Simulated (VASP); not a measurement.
# A VASP study of YSi2Ru2 (LDA): structure first, properties next, part 3 of 6

How well does LDA reproduce what experiment finds for YSi2Ru2? The cell is relaxed first, and properties follow on it. The start is a cell from a database of measured crystal structures.

VASP 6.6.1, plane waves and PAW; the level of theory is named at each step.

Still holding for the runs below: This run has no spin polarisation. Its electron count is odd, so without a moment it is a metal by construction.

So far. Step 3 (Second relaxation): It ends with a largest force of 0.001 eV/Å and a pressure of 0.00 GPa. The volume moved by only 0.07 %, so the volume is settled. Step 4 (Density, ELF and potential (LDA)): In this run the pressure is 0.00 GPa, small enough to go on. The relaxed cell has a = 4.109, c = 9.426 Å (conventional setting).

The database entry behind the starting cell has ideal inner coordinates that were not refined, so it need not match the best structure at ambient conditions.

### 5. Band structure (LDA)

Level of this step: LDA; plane waves and PAW (Y_sv, Si, Ru_pv) (VASP).

Levels along the symmetry lines show where the bands peak and cross; KPOINTS_OPT computes them in the converged potential.

INCAR

```
SYSTEM = YSi2Ru2
PREC = Accurate
ENCUT = 400
EDIFF = 1E-06
NELM = 100
ISMEAR = 1
SIGMA = 0.2
LREAL = .FALSE.
ALGO = Normal
GGA = CA
NBANDS = 38
LASPH = .TRUE.
LORBIT = 11
LWAVE = .FALSE.
LCHARG = .FALSE.
KPAR = 4
```

POSCAR

```
YSi2Ru2
1.0
   -4.1088480977      0.0000000000      0.0000000000
    0.0000000000      4.1088480977      0.0000000000
    2.0544240489     -2.0544240489     -4.7128482149
Y Si Ru
1 2 2
Direct
    0.0000000000      0.0000000000      0.0000000000
    0.6308304285      0.6308304285      0.2616608569
    0.3691695715      0.3691695715      0.7383391431
    0.7500000000      0.2500000000      0.5000000000
    0.2500000000      0.7500000000      0.5000000000
```

KPOINTS

```
Automatic mesh
0
Gamma
6 6 6
0 0 0
```

KPOINTS_OPT

```
Line mode
16
Line-mode
Reciprocal
  0.00000000   0.00000000   0.00000000 GAMMA
 -0.50000000   0.50000000   0.00000000 X

 -0.50000000   0.50000000   0.00000000 X
 -0.40498695   0.59501305  -0.09501305 Y

 -0.40498695   0.59501305  -0.09501305 Y
  0.00000000   0.59501305  -0.29750653 S

  0.00000000   0.59501305  -0.29750653 S
  0.00000000   0.00000000   0.00000000 GAMMA

  0.00000000   0.00000000   0.00000000 GAMMA
  0.00000000   0.00000000   0.50000000 Z

  0.00000000   0.00000000   0.50000000 Z
  0.00000000   0.40498695   0.29750653 S1

  0.00000000   0.40498695   0.29750653 S1
  0.00000000   0.50000000   0.00000000 N

  0.00000000   0.50000000   0.00000000 N
 -0.50000000   0.50000000   0.25000000 P

 -0.50000000   0.50000000   0.25000000 P
 -0.40498695   0.40498695   0.50000000 Y1

 -0.40498695   0.40498695   0.50000000 Y1
  0.00000000   0.00000000   0.50000000 Z

 -0.50000000   0.50000000   0.00000000 X
 -0.50000000   0.50000000   0.25000000 P
```

Potentials, in the order of the species: Y_sv, Si and Ru_pv (LDA family, release 64).

On the command line:

```sh
> mpirun -np 4 vasp_std
```

Log:

```text
[... set-up lines as in an earlier step ...]
 entering main loop
       N       E                     dE             d eps       ncg     rms          rms(c)
DAV:   1     0.333664336513E+03    0.33366E+03   -0.21638E+04  2360   0.101E+03
DAV:   2    -0.346847107116E+02   -0.36835E+03   -0.34962E+03  2474   0.323E+02
DAV:   3    -0.470388532609E+02   -0.12354E+02   -0.12136E+02  2966   0.575E+01
DAV:   4    -0.473989336638E+02   -0.36008E+00   -0.35887E+00  3178   0.757E+00
DAV:   5    -0.474035397142E+02   -0.46061E-02   -0.46055E-02  2894   0.832E-01    0.355E+01
DAV:   6    -0.453585574226E+02    0.20450E+01   -0.39389E+00  2626   0.127E+01    0.202E+01
DAV:   7    -0.452159040926E+02    0.14265E+00   -0.13511E+00  3054   0.746E+00    0.152E+01
DAV:   8    -0.449768940619E+02    0.23901E+00   -0.88947E-01  2636   0.640E+00    0.517E+00
DAV:   9    -0.449568605639E+02    0.20033E-01   -0.82498E-02  2626   0.194E+00    0.112E+00
DAV:  10    -0.449562900978E+02    0.57047E-03   -0.42763E-03  2670   0.286E-01    0.295E-01
DAV:  11    -0.449562861852E+02    0.39127E-05   -0.34712E-04  2782   0.857E-02    0.124E-01
DAV:  12    -0.449562811601E+02    0.50250E-05   -0.26172E-05  2792   0.299E-02    0.321E-02
DAV:  13    -0.449562808258E+02    0.33431E-06   -0.45545E-06  2910   0.914E-03
   1 F= -.44956281E+02 E0= -.44959837E+02  d E =0.106671E-01
 Start KPOINTS_OPT (optional k-point list driver)
k-point batch [1-30\176]
       N       E                     dE             ncg
DAV:   1    -0.925395394964E+03   -0.32286E+05     2336
DAV:   2    -0.116629732874E+05   -0.10738E+05     2490
DAV:   3    -0.120151371516E+05   -0.35216E+03     3006
DAV:   4    -0.120251275786E+05   -0.99904E+01     2958
DAV:   5    -0.120253660454E+05   -0.23847E+00     2836
DAV:   6    -0.120253760555E+05   -0.10010E-01     3124
DAV:   7    -0.120253763274E+05   -0.27186E-03     2752
DAV:   8    -0.120253763416E+05   -0.14264E-04     2362
DAV:   9    -0.120253763419E+05   -0.31545E-06     1768
[...]
k-point batch [151-176\176]
       N       E                     dE             ncg
DAV:   1     0.428382137532E+04   -0.32411E+05     2040
DAV:   2    -0.526004394182E+04   -0.95439E+04     2164
DAV:   3    -0.558536618353E+04   -0.32532E+03     2512
DAV:   4    -0.559473827704E+04   -0.93721E+01     2642
DAV:   5    -0.559490189082E+04   -0.16361E+00     2414
DAV:   6    -0.559490859044E+04   -0.66996E-02     2704
DAV:   7    -0.559490874975E+04   -0.15931E-03     2342
DAV:   8    -0.559490875825E+04   -0.84944E-05     1906
DAV:   9    -0.559490875858E+04   -0.32949E-06     1484
```

It took 62 s on 4 MPI ranks of Intel Xeon Platinum 8259CL at 2.50GHz (Skylake/Cascade Lake), shared host; peak memory 0.9 GiB; 3.9 min of CPU time.

Parts of OUTCAR (step 5):

```text
   k-points           NKPTS =     30   k-points in BZ     NKDIM =     30   number of bands    NBANDS=     38

   NELECT =      47.0000    total number of electrons

 E-fermi :   8.8124

 k-point     1 :       0.0000    0.0000    0.0000
  band No.  band energies     occupation
    ...
     21       8.3028      2.00186
     22       8.4162      2.01701
     23       8.4162      2.01701
     24       8.5556      2.06992
     25       8.8527      0.66604
     26      10.3419     -0.00000
     27      11.8769     -0.00000
     28      12.1596     -0.00000
     29      12.1596     -0.00000
     30      13.0044      0.00000
    ...

  Total       -0.0007848     -0.0007848     -0.0004419      0.0000000     -0.0000000      0.0000000
  in kB       -0.0158038     -0.0158038     -0.0088983      0.0000000     -0.0000000      0.0000000
  external PRESSURE =      -0.0135019 kB  Pullay stress =       0.0000000 kB

 POSITION                                       TOTAL-FORCE (eV/Angst)
 -----------------------------------------------------------------------------------
      0.00000      0.00000      0.00000         0.000000     -0.000000      0.000000
     -2.05442      2.05442     -1.23317        -0.000000      0.000000      0.001113
      0.00000     -0.00000     -3.47968         0.000000     -0.000000     -0.001113
     -2.05442     -0.00000     -2.35642         0.000000      0.000000      0.000000
      0.00000      2.05442     -2.35642         0.000000     -0.000000      0.000000
 -----------------------------------------------------------------------------------
    total drift:                               -0.000000      0.000000     -0.000000

  FREE ENERGIE OF THE ION-ELECTRON SYSTEM (eV)
  ---------------------------------------------------
  free  energy   TOTEN  =       -44.9562808258 eV

  energy  without entropy=      -44.9669479279  energy(sigma->0) =      -44.95983653

[... 10 parts as in an earlier step ...]

[... 6 further parts left out ...]
```

Spin-orbit coupling is off here; it would split degenerate levels. The cell is typed on its shortest vectors, so the axes of tensors and the coordinates of k-points follow the printed cell and not the standard setting.

This step gave:

| Item | Value |
| --- | --- |
| bands | 38 |
| pressure | -0.001350 GPa |

Electronic bands along the path, in eV, zero at the Fermi level; # counts the bands kept:

| point | #11 | #12 | #13 | #14 | #15 | #16 | #17 | #18 |
| --- | --- | --- | --- | --- | --- | --- | --- | --- |
| Γ | -0.51 | -0.40 | -0.40 | -0.26 | 0.04 | 1.53 | 3.06 | 3.35 |
| 0.53 of the way | -1.15 | -0.82 | -0.80 | -0.46 | -0.16 | 1.44 | 2.04 | 3.84 |
| X | -2.07 | -0.82 | -0.72 | -0.59 | -0.50 | 1.89 | 2.13 | 3.81 |
| 0.53 of the way | -2.05 | -1.03 | -0.72 | -0.68 | 0.00 | 1.90 | 2.15 | 3.85 |
| Y | -2.08 | -1.36 | -0.72 | -0.37 | 0.49 | 1.90 | 2.20 | 3.88 |
| 0.47 of the way | -1.92 | -1.55 | -0.89 | 0.31 | 1.50 | 2.03 | 2.65 | 3.74 |
| S | -1.61 | -1.53 | -1.50 | 1.12 | 1.29 | 2.15 | 3.35 | 3.42 |
| 0.53 of the way | -1.10 | -0.97 | -0.96 | 0.01 | 0.32 | 1.50 | 2.11 | 2.85 |
| Γ | -0.51 | -0.40 | -0.40 | -0.26 | 0.04 | 1.53 | 3.06 | 3.35 |
| 0.47 of the way | -0.07 | -0.07 | -0.06 | 0.19 | 1.40 | 1.53 | 2.80 | 3.99 |
| Z | -0.05 | 0.46 | 0.46 | 1.30 | 1.53 | 2.50 | 2.63 | 3.73 |
| 0.53 of the way | -0.88 | -0.69 | -0.33 | 1.43 | 2.05 | 2.80 | 3.08 | 3.37 |
| S1 | -1.61 | -1.53 | -1.50 | 1.12 | 1.29 | 2.15 | 3.35 | 3.42 |
| 0.53 of the way | -1.84 | -1.72 | -1.26 | 0.41 | 0.97 | 2.54 | 3.44 | 3.44 |
| N | -1.93 | -1.80 | -0.83 | -0.28 | 0.87 | 3.02 | 3.23 | 3.63 |
| 0.47 of the way | -1.71 | -1.27 | -1.11 | -0.27 | 0.74 | 2.27 | 2.39 | 3.54 |
| P | -2.03 | -0.70 | -0.70 | -0.68 | -0.62 | 2.03 | 2.03 | 3.45 |
| 0.53 of the way | -1.97 | -1.03 | -0.71 | -0.68 | -0.08 | 1.94 | 2.13 | 3.64 |
| Y1 | -2.08 | -1.36 | -0.72 | -0.37 | 0.49 | 1.90 | 2.20 | 3.88 |
| 0.53 of the way | -1.26 | -0.85 | -0.62 | 1.85 | 1.96 | 2.93 | 3.02 | 3.13 |
| Z | -0.05 | 0.46 | 0.46 | 1.30 | 1.53 | 2.50 | 2.63 | 3.73 |
| jump to X | -2.07 | -0.82 | -0.72 | -0.59 | -0.50 | 1.89 | 2.13 | 3.81 |
| 0.53 of the way | -2.05 | -0.79 | -0.70 | -0.60 | -0.58 | 1.95 | 2.10 | 3.59 |
| P | -2.03 | -0.70 | -0.70 | -0.68 | -0.62 | 2.03 | 2.03 | 3.45 |

Of the projections kept (Y, Si, Ru), the largest for each band there; the rest of the weight can lie on other orbitals:

| point | #11 | #12 | #13 | #14 | #15 | #16 | #17 | #18 |
| --- | --- | --- | --- | --- | --- | --- | --- | --- |
| Γ | Ru 0.74 | Ru 0.58 | Ru 0.58 | Ru 0.53 | Ru 0.79 | Ru 1.00 | Y 0.94 | Ru 0.56 |
| X | Ru 0.90 | Ru 0.67 | Ru 0.97 | Ru 1.00 | Y 0.57 | Ru 0.91 | Ru 0.89 | Y 0.99 |
| Y | Ru 0.89 | Ru 0.84 | Ru 0.97 | Ru 0.66 | Ru 0.63 | Ru 0.91 | Ru 0.81 | Y 0.96 |
| S | Ru 0.83 | Ru 0.97 | Ru 0.96 | Ru 0.57 | Ru 0.55 | Ru 0.53 | Y 0.66 | Y 0.60 |
| Γ | Ru 0.74 | Ru 0.58 | Ru 0.58 | Ru 0.53 | Ru 0.79 | Ru 1.00 | Y 0.94 | Ru 0.56 |
| Z | Ru 1.00 | Ru 0.77 | Ru 0.77 | Y 0.60 | Ru 1.00 | Y 1.00 | Ru 0.66 | Y 0.74 |

There is no gap at this level.

### 6. Density of states (LDA)

Here the states are counted by energy and projected on the atoms. The mesh is finer than in the run before.

Edit INCAR of step 5 so:

```diff
@@ -5,3 +5,3 @@
 NELM = 100
-ISMEAR = 1
+ISMEAR = -5
 SIGMA = 0.2
@@ -16 +16,2 @@
 KPAR = 4
+NEDOS = 2001
```

POSCAR is that of step 5.

KPOINTS

```
Automatic mesh
0
Gamma
9 9 9
0 0 0
```

On the command line:

```sh
> mpirun -np 4 vasp_std
```

Log:

```text
[... set-up lines as in an earlier step ...]
 entering main loop
       N       E                     dE             d eps       ncg     rms          rms(c)
DAV:   1     0.335619174282E+03    0.33562E+03   -0.21731E+04  5820   0.101E+03
DAV:   2    -0.344395386921E+02   -0.37006E+03   -0.35239E+03  6194   0.323E+02
DAV:   3    -0.470114127317E+02   -0.12572E+02   -0.12337E+02  7476   0.577E+01
DAV:   4    -0.473967138251E+02   -0.38530E+00   -0.38384E+00  7906   0.773E+00
DAV:   5    -0.474025032236E+02   -0.57894E-02   -0.57762E-02  7196   0.907E-01    0.355E+01
DAV:   6    -0.453418745549E+02    0.20606E+01   -0.39116E+00  6518   0.127E+01    0.204E+01
DAV:   7    -0.452047928401E+02    0.13708E+00   -0.13374E+00  7502   0.740E+00    0.153E+01
DAV:   8    -0.449625082922E+02    0.24228E+00   -0.96380E-01  6548   0.648E+00    0.519E+00
DAV:   9    -0.449415819144E+02    0.20926E-01   -0.86847E-02  6562   0.205E+00    0.104E+00
DAV:  10    -0.449406165024E+02    0.96541E-03   -0.37943E-03  7004   0.273E-01    0.313E-01
DAV:  11    -0.449406870929E+02   -0.70591E-04   -0.51141E-04  6794   0.109E-01    0.101E-01
DAV:  12    -0.449406664373E+02    0.20656E-04   -0.33551E-05  7200   0.325E-02    0.337E-02
DAV:  13    -0.449406678658E+02   -0.14285E-05   -0.57248E-06  7220   0.106E-02    0.866E-03
DAV:  14    -0.449406683854E+02   -0.51961E-06   -0.38042E-07  4146   0.407E-03
   1 F= -.44940668E+02 E0= -.44940668E+02  d E =0.000000E+00
 -----------------------------------------------------------------------------
|                                                                             |
|           W    W    AA    RRRRR   N    N  II  N    N   GGGG   !!!           |
|           W    W   A  A   R    R  NN   N  II  NN   N  G    G  !!!           |
|           W    W  A    A  R    R  N N  N  II  N N  N  G       !!!           |
|           W WW W  AAAAAA  RRRRR   N  N N  II  N  N N  G  GGG   !            |
|           WW  WW  A    A  R   R   N   NN  II  N   NN  G    G                |
|           W    W  A    A  R    R  N    N  II  N    N   GGGG   !!!           |
|                                                                             |
|     Tetrahedron method does not include variations of the Fermi             |
|     occupations, so forces and stress will be inaccurate. We suggest        |
|     using a different smearing scheme ISMEAR = 1 or 2 for metals in         |
|     relaxations.                                                            |
|                                                                             |
 -----------------------------------------------------------------------------
```

It took 39 s on 4 MPI ranks; peak memory 1.1 GiB; 2.4 min of CPU time.

OUTCAR, selected parts (step 6):

```text
   k-points           NKPTS =     75   k-points in BZ     NKDIM =     75   number of bands    NBANDS=     38

   NELECT =      47.0000    total number of electrons

 E-fermi :   8.8060

 k-point     1 :       0.0000    0.0000    0.0000
  band No.  band energies     occupation
    ...
     20       7.9678      2.00000
     21       8.3022      2.00000
     22       8.4197      2.00000
     23       8.4197      2.00000
     24       8.5467      2.07450
     25       8.8595      0.03006
     26      10.3582      0.00000
     27      11.8582      0.00000
     28      12.1585      0.00000
     29      12.1585      0.00000
    ...

  Total        0.1839767      0.1839767     -0.0978443      0.0000000     -0.0000000      0.0000000
  in kB        3.7046728      3.7046728     -1.9702551      0.0000000     -0.0000000      0.0000000
  external PRESSURE =       1.8130302 kB  Pullay stress =       0.0000000 kB

 POSITION                                       TOTAL-FORCE (eV/Angst)
 -----------------------------------------------------------------------------------
      0.00000      0.00000      0.00000        -0.000000     -0.000000      0.000000
     -2.05442      2.05442     -1.23317         0.000000     -0.000000     -0.051766
      0.00000     -0.00000     -3.47968        -0.000000      0.000000      0.051766
     -2.05442     -0.00000     -2.35642         0.000000     -0.000000      0.000000
      0.00000      2.05442     -2.35642         0.000000      0.000000      0.000000
 -----------------------------------------------------------------------------------
    total drift:                               -0.000000      0.000000     -0.000000

  FREE ENERGIE OF THE ION-ELECTRON SYSTEM (eV)
  ---------------------------------------------------
  free  energy   TOTEN  =       -44.9406683854 eV

  energy  without entropy=      -44.9406683854  energy(sigma->0) =      -44.94066839

[... 6 parts as in an earlier step ...]

[... 10 further parts left out ...]
```

With tetrahedra the forces and stress of a metal are not exact derivatives of the energy.

This step gave:

```yaml
scf_cycles: 14
irreducible_k_points: 75
free_energy_toten: -44.94 eV
fermi_energy: 8.806 eV
pressure: 0.1813 GPa
dos_at_the_fermi_level: 2.441 states/eV/cell
```

The density of states has structure finer than the step of the table below, so its rows give means over 1 eV, whole bins alone (the curve runs from -12.0 to 5.12 eV). Peaks (eV: height): total -3.9: 5.88, -3.0: 9.28, -1.7: 6.61, -0.8: 5.51; Ru d -3.0: 4.92, -1.7: 4.15, -1.4: 3.96, -0.8: 3.90; Y d 2.7: 1.04, 3.6: 2.37, 4.4: 2.21; Si p -4.4: 0.535, -3.9: 0.778, -3.3: 0.743, -3.0: 0.793; Ru p -9.0: 0.145, -3.0: 0.280, -1.8: 0.174, -0.7: 0.14.

States under -12.0 eV and over 5.1 eV are left out. The density of states by energy, zero at the Fermi level; means over each step; 7 of 9 lines; values in states/eV/cell:

| energy (eV) | total | Ru d | Y d | Si p | Ru p | Y p | Ru s |
| --- | --- | --- | --- | --- | --- | --- | --- |
| -11 | 2.0e-4 | 0 | 0 | 0 | 0 | 0 | 2.8e-5 |
| -10 | 0.447 | 0.0103 | 1.0e-3 | 0.00227 | 0.00552 | 0.00731 | 0.0507 |
| -9 | 1.60 | 0.109 | 0.0228 | 0.0140 | 0.0412 | 0.0361 | 0.0664 |
| -8 | 0.820 | 0.113 | 0.0135 | 0.0239 | 0.0272 | 0.00877 | 0.0830 |
| -7 | 1.14 | 0.212 | 0.0150 | 0.0304 | 0.0572 | 0.00236 | 0.0534 |
| -6 | 0.0754 | 0.0241 | 0.00220 | 0.0117 | 2.6e-4 | 7.4e-4 | 0.00452 |
| -5 | 2.55 | 0.764 | 0.0547 | 0.351 | 0.0366 | 0.0467 | 0.220 |
| -4 | 3.59 | 1.66 | 0.110 | 0.444 | 0.0642 | 0.0794 | 0.0888 |
| -3 | 5.61 | 2.81 | 0.209 | 0.526 | 0.168 | 0.122 | 0.0723 |
| -2 | 4.90 | 2.90 | 0.188 | 0.279 | 0.132 | 0.124 | 0.0510 |
| -1 | 4.82 | 3.20 | 0.208 | 0.175 | 0.122 | 0.0812 | 0.0324 |
| 0 | 2.42 | 1.08 | 0.317 | 0.0927 | 0.103 | 0.0763 | 0.0237 |
| 1 | 1.73 | 0.660 | 0.325 | 0.0762 | 0.0656 | 0.0430 | 0.0158 |
| 2 | 3.14 | 1.51 | 0.617 | 0.162 | 0.0885 | 0.0401 | 0.0404 |
| 3 | 2.06 | 0.429 | 0.874 | 0.0757 | 0.0569 | 0.0194 | 0.0194 |
| 4 | 3.47 | 0.405 | 1.75 | 0.120 | 0.0728 | 0.0774 | 0.0637 |

Force by atom:

| atom | x (eV/Å) | y (eV/Å) | z (eV/Å) | size |
| --- | --- | --- | --- | --- |
| Y1 | 0.0000 | 0.0000 | 0.0000 | 0.0000 |
| Si2 | 0.0000 | 0.0000 | -0.0518 | 0.0518 |
| Si3 | 0.0000 | 0.0000 | 0.0518 | 0.0518 |
| Ru4 | 0.0000 | 0.0000 | 0.0000 | 0.0000 |
| Ru5 | 0.0000 | 0.0000 | 0.0000 | 0.0000 |

The finer mesh and the other smearing move the Fermi level by -0.01 eV from the 6×6×6 run, a small shift, which tests the Fermi level alone. Of the states within 0.3 eV of the Fermi level, the largest shares in the PAW spheres are Ru d 44 % and Y d 14 %. The rest lies in smaller channels or between the spheres.

[end of part 3 of 6]

[Lines on the potential files, build, host, timing and source positions are cut from VASP's logs without a mark.]

[Logs are printed without paths, hosts, clocks, repeated set-up lines and the standing remarks that a program may print on its own settings, such as how far it seeks lower states.]

[Hosts, paths, dates, database ids (printed as entryN), source tags and the programs' standing remarks are cut or masked in the printed files.]

[A measured line is paired with the nearest computed mode of its activity, which favours agreement.]

[In band tables of VASP the shares of atoms and orbitals are scaled to a sum of 1 inside the atoms' spheres.]
